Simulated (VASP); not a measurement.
# TaNi3 (I4/mmm) in VASP: further runs

Runs on TaNi3. Level: PBEsol. Tasks: single point.

Everything below comes from runs of VASP 6.6.1. Logs are shortened: lines on timing, memory, paths and dates and some standing lists are left out, and cuts for length are marked.

**1. Starting point**

Symmetry: I4/mmm, No. 139, tetragonal system. Conventional cell: a = 3.627 Å, b = 3.627 Å, c = 7.455 Å, α = 90.00°, β = 90.00°, γ = 90.00°. Ta (site symmetry 4/mmm) has 12 Ni at 2.56 to 2.60 Å as nearest neighbours. Ni (site symmetry 4/mmm) is surrounded by 4 Ta at 2.56 Å and 8 Ni at 2.60 Å. Around Ni (site symmetry -4m2) lie 8 Ni at 2.56 to 2.60 Å and 4 Ta at 2.60 Å.

**2. Single point, PBEsol, collinear spin, ferromagnetic start**

The input, INCAR:

```
SYSTEM = TaNi3
PREC = Accurate
ENCUT = 550
EDIFF = 1E-7
ISMEAR = 0
SIGMA = 0.02
LREAL = .FALSE.
LASPH = .TRUE.
NELM = 150
ALGO = Normal
ISIF = 2
LWAVE = .FALSE.
LCHARG = .FALSE.
ISPIN = 2
MAGMOM = 0 1 1 1
LORBIT = 11
LMAXMIX = 4
GGA = PS
```

The input, KPOINTS:

```
regular mesh
0
G
  10 10 10
  0 0 0
```

The input, POSCAR:

```
TaNi3
1.0
   -1.8135000000      1.8135000000      3.7275000000
    1.8135000000     -1.8135000000      3.7275000000
    1.8135000000      1.8135000000     -3.7275000000
Ta Ni
1 3
Direct
    0.0000000000      0.0000000000      0.0000000000
    0.5000000000      0.5000000000      0.0000000000
    0.2500000000      0.7500000000      0.5000000000
    0.7500000000      0.2500000000      0.5000000000
```

Potentials or basis: VASP PAW PBE potentials, release 64 (Ta_sv_GW, Ni_GW).

Run with:

```sh
$ cat potpaw_PBE.64/Ta_sv_GW/POTCAR potpaw_PBE.64/Ni_GW/POTCAR > POTCAR
$ mpirun -np 1 vasp_std > vasp.out
```

OUTCAR:

```text
SYSTEM = TaNi3
   PREC = Accurate
   ENCUT = 550
   EDIFF = 1E-7
   ISMEAR = 0
   LREAL = .FALSE.
   LASPH = .TRUE.
   NELM = 150
   ISIF = 2
   ISPIN = 2
   LORBIT = 11
   GGA = PS

 ion  position               nearest neighbor table
   1  0.000  0.000  0.000-   2 2.56   2 2.56   2 2.56   2 2.56   4 2.60   3 2.60   4 2.60   3 2.60
                             4 2.60   4 2.60   3 2.60   3 2.60
   2  0.500  0.500  0.000-   1 2.56   1 2.56   1 2.56   1 2.56   4 2.60   3 2.60   4 2.60   4 2.60
                             3 2.60   3 2.60   4 2.60   3 2.60
   3  0.250  0.750  0.500-   4 2.56   4 2.56   4 2.56   4 2.56   2 2.60   1 2.60   2 2.60   2 2.60
                             1 2.60   1 2.60   2 2.60   1 2.60
   4  0.750  0.250  0.500-   3 2.56   3 2.56   3 2.56   3 2.56   2 2.60   1 2.60   2 2.60   1 2.60
                             2 2.60   2 2.60   1 2.60   1 2.60

  LATTYP: Found a body centered tetragonal cell.
 ALAT       =     3.6270000000
 C/A-ratio  =     2.0554177006

  Lattice vectors:

 A1 = (  -1.8135000000,   1.8135000000,   3.7275000000)
 A2 = (   1.8135000000,  -1.8135000000,   3.7275000000)
 A3 = (   1.8135000000,   1.8135000000,  -3.7275000000)

Analysis of symmetry for initial positions (statically):
=====================================================================
 Subroutine PRICEL returns:
 Original cell was already a primitive cell.

 Routine SETGRP: Setting up the symmetry group for a
 body centered tetragonal supercell.

 Subroutine GETGRP returns: Found 16 space group operations
 (whereof 16 operations were pure point group operations)
 out of a pool of 16 trial point group operations.

The static configuration has the point symmetry D_4h.

Analysis of symmetry for dynamics (positions and initial velocities):
=====================================================================
 Subroutine PRICEL returns:
 Original cell was already a primitive cell.

 Routine SETGRP: Setting up the symmetry group for a
 body centered tetragonal supercell.

 Subroutine GETGRP returns: Found 16 space group operations
 (whereof 16 operations were pure point group operations)
 out of a pool of 16 trial point group operations.

The dynamic configuration has the point symmetry D_4h.

Analysis of structural, dynamic, and magnetic symmetry:
=====================================================================
 Subroutine PRICEL returns:
 Original cell was already a primitive cell.

 Routine SETGRP: Setting up the symmetry group for a
 body centered tetragonal supercell.

 Subroutine GETGRP returns: Found 16 space group operations
 (whereof 16 operations were pure point group operations)
 out of a pool of 16 trial point group operations.

The overall configuration has the point symmetry D_4h.

 Subroutine INISYM returns: Found 16 space group operations
 (whereof 16 operations are pure point group operations),
 and found     1 'primitive' translations

----------------------------------------------------------------------------------------

                                     Primitive cell

  volume of cell :      49.0357

  direct lattice vectors                    reciprocal lattice vectors
    -1.813500000  1.813500000  3.727500000     0.000000000  0.275709953  0.134138162
     1.813500000 -1.813500000  3.727500000     0.275709953  0.000000000  0.134138162
     1.813500000  1.813500000 -3.727500000     0.275709953  0.275709953  0.000000000

  length of vectors
     4.524579621  4.524579621  4.524579621     0.306608912  0.306608912  0.389912755

  position of ions in fractional coordinates (direct lattice)
     0.000000000  0.000000000  0.000000000
     0.500000000  0.500000000  0.000000000
     0.250000000  0.750000000  0.500000000
     0.750000000  0.250000000  0.500000000

  ion indices of the primitive-cell ions
   primitive index   ion index
                 1           1
                 2           2
                 3           3
                 4           4

[... 28 lines left out ...]
  0.000000  0.000000  0.000000      1.000000
  0.100000  0.000000  0.000000      8.000000
  0.200000  0.000000  0.000000      8.000000
  0.300000  0.000000 -0.000000      8.000000
  0.400000  0.000000 -0.000000      8.000000
  0.500000  0.000000  0.000000      4.000000
[... 16 lines left out ...]
  0.300000  0.300000 -0.000000      8.000000
  0.400000  0.300000 -0.000000     16.000000
 [... further k-points ...]
   k-points           NKPTS =    102   k-points in BZ     NKDIM =    102   number of bands    NBANDS=     27
   number of dos      NEDOS =    301   number of ions     NIONS =      4
   total plane-waves  NPLWV =  46656
   dimension x,y,z NGX =    36 NGY =   36 NGZ =   36
   dimension x,y,z NGXF=    72 NGYF=   72 NGZF=   72
   ions per type =               1   3
   NGX,Y,Z   is equivalent  to a cutoff of  13.23, 13.23, 13.23 a.u.
   NGXF,Y,Z  is equivalent  to a cutoff of  26.45, 26.45, 26.45 a.u.
 SYSTEM =  TaNi3
   PREC   = accura    normal or accurate (medium, high low for compatibility)
   ISTART =      0    job   : 0-new  1-cont  2-samecut
   ICHARG =      2    charge: 1-file 2-atom 10-const
   ISPIN  =      2    spin polarized calculation?
   LNONCOLLINEAR =      F non collinear calculations
   LSORBIT =      F    spin-orbit coupling
   LASPH  =      T    aspherical Exc in radial PAW
   ENCUT  =  550.0 eV  40.42 Ry    6.36 a.u.   8.65  8.65  8.65*2*pi/ulx,y,z
   NELM   =    150;   NELMIN=  2; NELMDL= -5     # of ELM steps
   EDIFF  = 0.1E-06   stopping-criterion for ELM
   LREAL  =      F    real-space projection
   EDIFFG = 0.1E-05   stopping-criterion for IOM
   NSW    =      0    number of steps for IOM
   IBRION =     -1    ionic relax: 0-MD 1-quasi-New 2-CG
   NFREE  =      0    steps in history (QN), initial steepest desc. (CG)
   ISIF   =      2    stress and relaxation
   ISYM   =      2    0-nonsym 1-usesym 2-fastsym
   POTIM  = 0.5000    time-step for ionic-motion
   TEBEG  =    0.0;   TEEND  =   0.0 temperature during run
   PSTRESS=    0.0 pullay stress
   NELECT =      43.0000    total number of electrons
   NUPDOWN=      -1.0000    fix difference up-down
   EMIN   =  10.00;   EMAX   =-10.00  energy-range for DOS
   EFERMI =   0.00;   METHOD = LEGACY
   ISMEAR =     0;   SIGMA  =   0.02  broadening in eV -4-tet -1-fermi 0-gaus
   EFERMI_NEDOS =   21; number of points for ismear=-14 and -15
   IALGO  =     38    algorithm
   IMIX   =      4    mixing-type and parameters
     AMIX     =   0.40;   BMIX     =  1.00
     AMIX_MAG =   1.60;   BMIX_MAG =  1.00
  volume/ion in A,a.u.               =      12.26        82.73
  Fermi-wavevector in a.u.,A,eV,Ry     =   1.566968  2.961140 33.407581  2.455388
  Thomas-Fermi vector in A             =   2.669217
   LORBIT       =     11    0 simple, 1 ext, 2 COOP (PROOUT), +10 PAW based schemes
   GGA     = PS    functional components
   LHFCALC =     F    Hartree Fock is set to
   AEXX    =    0.0000 exact exchange contribution
   IVDW    =     0    specifies the selected vdW correction
   LEPSILON=     F    determine dielectric tensor
   LRPA    =     F    only Hartree local field effects (RPA)
 spin polarized calculation
 Gauss-broadening in eV      SIGMA  =   0.02
  energy-cutoff  :      550.00
  volume of cell :       49.04
 maximum number of plane-waves:      1458
   NGX = 17   NGY = 17   NGZ = 17

 number of electron      42.9999993 magnetization       0.0000155

 number of electron      42.9999993 magnetization      -0.0000086

 Free energy of the ion-electron system (eV)
  ---------------------------------------------------
  ext. energy  EPLUGINS =         0.00000000
  ---------------------------------------------------
  free energy    TOTEN  =       -35.06782676 eV

  energy without entropy =      -35.06760481  energy(sigma->0) =      -35.06771578

 E-fermi :   7.1622     XC(G=0): -13.6799

 val. band max:        7.1577515893   @ k =  -0.3000   0.3000   0.0000
 cond. band min:       7.1840582747   @ k =   0.3000   0.3000  -0.0000
 fundamental gap:      0.0263066854
 Fermi energy:         7.1622196849

 spin component 1

 k-point     1 :       0.0000    0.0000    0.0000
  band No.  band energies     occupation
      1     -61.0285      1.00000
      2     -27.4602      1.00000
      3     -27.4602      1.00000
      4     -27.4555      1.00000
      5      -2.0048      1.00000
      6       2.2696      1.00000
[... 709 lines left out ...]
     26      10.3938      0.00000
     27      10.6105      0.00000

 [... further k-points ...]

 spin component 2

 k-point     1 :       0.0000    0.0000    0.0000
  band No.  band energies     occupation
      1     -61.0285      1.00000
      2     -27.4602      1.00000
      3     -27.4602      1.00000
      4     -27.4555      1.00000
      5      -2.0048      1.00000
      6       2.2696      1.00000
[... 709 lines left out ...]
     26      10.3938      0.00000
     27      10.6105      0.00000

 [... further k-points ...]

------------------------ aborting loop because EDIFF is reached ----------------------------------------

  FORCE on cell =-STRESS in cart. coord.  units (eV):
  Direction    XX          YY          ZZ          XY          YZ          ZX
  --------------------------------------------------------------------------------------
  -------------------------------------------------------------------------------------
  Total       -2.4747253     -2.4747253     -2.2098458      0.0000000      0.0000000      0.0000000
  in kB      -80.8583404    -80.8583404    -72.2037563      0.0000000      0.0000000      0.0000000
  external PRESSURE =     -77.9734791 kB  Pullay stress =       0.0000000 kB

 VOLUME and BASIS-vectors are now :
 -----------------------------------------------------------------------------
  energy-cutoff  :      550.00
  volume of cell :       49.04
      direct lattice vectors                 reciprocal lattice vectors
    -1.813500000  1.813500000  3.727500000     0.000000000  0.275709953  0.134138162
     1.813500000 -1.813500000  3.727500000     0.275709953  0.000000000  0.134138162
     1.813500000  1.813500000 -3.727500000     0.275709953  0.275709953  0.000000000

 POSITION                                       TOTAL-FORCE (eV/Angst)
 -----------------------------------------------------------------------------------
      0.00000      0.00000      0.00000         0.000000     -0.000000      0.000000
      0.00000      0.00000      3.72750         0.000000     -0.000000      0.000000
      1.81350     -0.00000      1.86375         0.000000      0.000000      0.000000
     -0.00000      1.81350      1.86375        -0.000000     -0.000000     -0.000000
 -----------------------------------------------------------------------------------
    total drift:                               -0.000000      0.000000      0.000000

  FREE ENERGIE OF THE ION-ELECTRON SYSTEM (eV)
  ---------------------------------------------------
  free  energy   TOTEN  =       -35.0678267574 eV

  energy  without entropy=      -35.0676048092  energy(sigma->0) =      -35.06771578

 total charge

# of ion       s       p       d       f       tot
--------------------------------------------------
    1        3.717   6.036   2.233   0.060  12.046
    2        0.532   0.516   8.299   0.010   9.357
    3        0.512   0.538   8.269   0.010   9.329
    4        0.512   0.538   8.269   0.010   9.329
--------------------------------------------------
tot          5.273   7.628  27.070   0.089  40.060

 magnetization (x)

# of ion       s       p       d       f       tot
--------------------------------------------------
    1       -0.000  -0.000  -0.000  -0.000  -0.000
    2       -0.000  -0.000  -0.000   0.000  -0.000
    3       -0.000   0.000   0.000   0.000   0.000
    4       -0.000   0.000   0.000   0.000   0.000
--------------------------------------------------
tot         -0.000  -0.000  -0.000  -0.000  -0.000
```

Wall time 7.5 min (1 thread of Intel Xeon Platinum 8488C (Sapphire Rapids), shared host); peak memory 0.43 GiB.

What came out:

```yaml
Free_energy: -35.0678 eV
Pressure: -7.8 GPa
Band_gap_on_the_k_mesh: none (metal or under the smearing width)
Net_moment: 0.00 μB per cell
Valence_electrons_inside_the_program's_atomic_spheres: Ta 12.05; Ni 9.36, 9.33
```

Caveat: the PAW data sets were made with another functional, which shifts forces and pressure a little.

**3. Single point, PBEsol, collinear spin, ferromagnetic start**

The input, run.py:

```python
from ase.calculators.vasp import Vasp
from ase.dft.bandgap import bandgap
from ase.io import read

atoms = read('TaNi3.xyz')
atoms.set_initial_magnetic_moments([0.0, 1.0, 1.0, 1.0])
calc = Vasp(
    directory='calc',
    xc='pbesol',
    pp='PBE',
    setups={'base': 'minimal', 'Ta': '_sv_GW', 'Ni': '_GW'},
    prec='Accurate',
    encut=550,
    ediff=1e-06,
    ismear=0,
    sigma=0.02,
    lreal=False,
    lasph=True,
    nelm=120,
    algo='Normal',
    isif=2,
    lwave=False,
    lcharg=False,
    ispin=2,
    lorbit=11,
    lmaxmix=4,
    kpts=[10, 10, 10],
    gamma=True,
)
atoms.calc = calc

print('energy (eV):', atoms.get_potential_energy())
print('free energy (eV):', atoms.get_potential_energy(force_consistent=True))
print('forces (eV/A):')
print(atoms.get_forces())
print('stress (eV/A^3, Voigt):', atoms.get_stress())
print('Fermi level (eV):', calc.get_fermi_level())
print('moment (muB):', atoms.get_magnetic_moment())
print('site moments (muB):', atoms.get_magnetic_moments())
gap, top, bottom = bandgap(calc)
print('band gap (eV):', gap, 'from (spin, k, band)', top, 'to', bottom)
```

The input, TaNi3.xyz:

```xyz
4
Lattice="-1.8135000000 1.8135000000 3.7275000000 1.8135000000 -1.8135000000 3.7275000000 1.8135000000 1.8135000000 -3.7275000000" Properties=species:S:1:pos:R:3 pbc="T T T"
Ta     0.0000000000      0.0000000000      0.0000000000
Ni     0.0000000000      0.0000000000      3.7275000000
Ni     1.8135000000      0.0000000000      1.8637500000
Ni     0.0000000000      1.8135000000      1.8637500000
```

Potentials or basis: VASP PAW PBE potentials, release 64 (Ta_sv_GW, Ni_GW).

Run with:

```sh
$ python run.py
```

The log of the run:

```text
energy (eV): -35.06771576
free energy (eV): -35.06782673
forces (eV/A):
[[-0.  0.  0.]
 [-0.  0.  0.]
 [ 0. -0. -0.]
 [ 0.  0.  0.]]
stress (eV/A^3, Voigt): [ 0.05036904  0.05036904  0.04496814 -0.         -0.         -0.        ]
Fermi level (eV): 7.1622211
moment (muB): -5.7e-06
site moments (muB): [-0. -0.  0.  0.]
band gap (eV): 0.0 from (spin, k, band) (None, None, None) to (None, None, None)
```

OUTCAR:

```text
ENCUT = 550.000000
   EDIFF = 1.00e-06
   GGA = PS
   PREC = Accurate
   ISIF = 2
   ISMEAR = 0
   ISPIN = 2
   LORBIT = 11
   NELM = 120
   LASPH = .TRUE.
   LREAL = .FALSE.

 ion  position               nearest neighbor table
[... 1691 lines left out ...]
      0.00000      0.00000      3.72750        -0.000000      0.000000      0.000000
      1.81350     -0.00000      1.86375         0.000000     -0.000000     -0.000000
     -0.00000      1.81350      1.86375         0.000000      0.000000      0.000000
 -----------------------------------------------------------------------------------
    total drift:                               -0.000000      0.000000      0.000000

  FREE ENERGIE OF THE ION-ELECTRON SYSTEM (eV)
  ---------------------------------------------------
  free  energy   TOTEN  =       -35.0678267301 eV

  energy  without entropy=      -35.0676047993  energy(sigma->0) =      -35.06771576

 total charge

# of ion       s       p       d       f       tot
--------------------------------------------------
    1        3.717   6.036   2.233   0.060  12.046
    2        0.532   0.516   8.299   0.010   9.357
    3        0.512   0.538   8.269   0.010   9.329
    4        0.512   0.538   8.269   0.010   9.329
--------------------------------------------------
tot          5.273   7.628  27.070   0.089  40.060

 magnetization (x)

# of ion       s       p       d       f       tot
--------------------------------------------------
    1       -0.000  -0.000   0.000  -0.000  -0.000
    2        0.000  -0.000  -0.000  -0.000  -0.000
    3        0.000  -0.000   0.000  -0.000   0.000
    4        0.000  -0.000   0.000  -0.000   0.000
--------------------------------------------------
tot         -0.000  -0.000   0.000  -0.000  -0.000
```

INCAR:

```text
ENCUT = 550.000000
SIGMA = 0.020000
EDIFF = 1.00e-06
ALGO = Normal
GGA = PS
PREC = Accurate
ISIF = 2
ISMEAR = 0
ISPIN = 2
LMAXMIX = 4
LORBIT = 11
NELM = 120
LASPH = .TRUE.
LCHARG = .FALSE.
LWAVE = .FALSE.
LREAL = .FALSE.
MAGMOM = 1*0.0000 3*1.0000
```

Run time: 7.9 min. Hardware: 1 thread of Intel Xeon Platinum 8488C (Sapphire Rapids), shared host; peak memory 0.43 GiB.

What came out:

- Free energy: -35.0678 eV
- Pressure: -7.8 GPa
- Band gap on the k mesh: none (metal or under the smearing width)
- Net moment: 0.00 μB per cell
- Valence electrons inside the program's atomic spheres: Ta 12.05; Ni 9.36, 9.33

Caveat: the PAW data sets were made with another functional, which shifts forces and pressure a little.
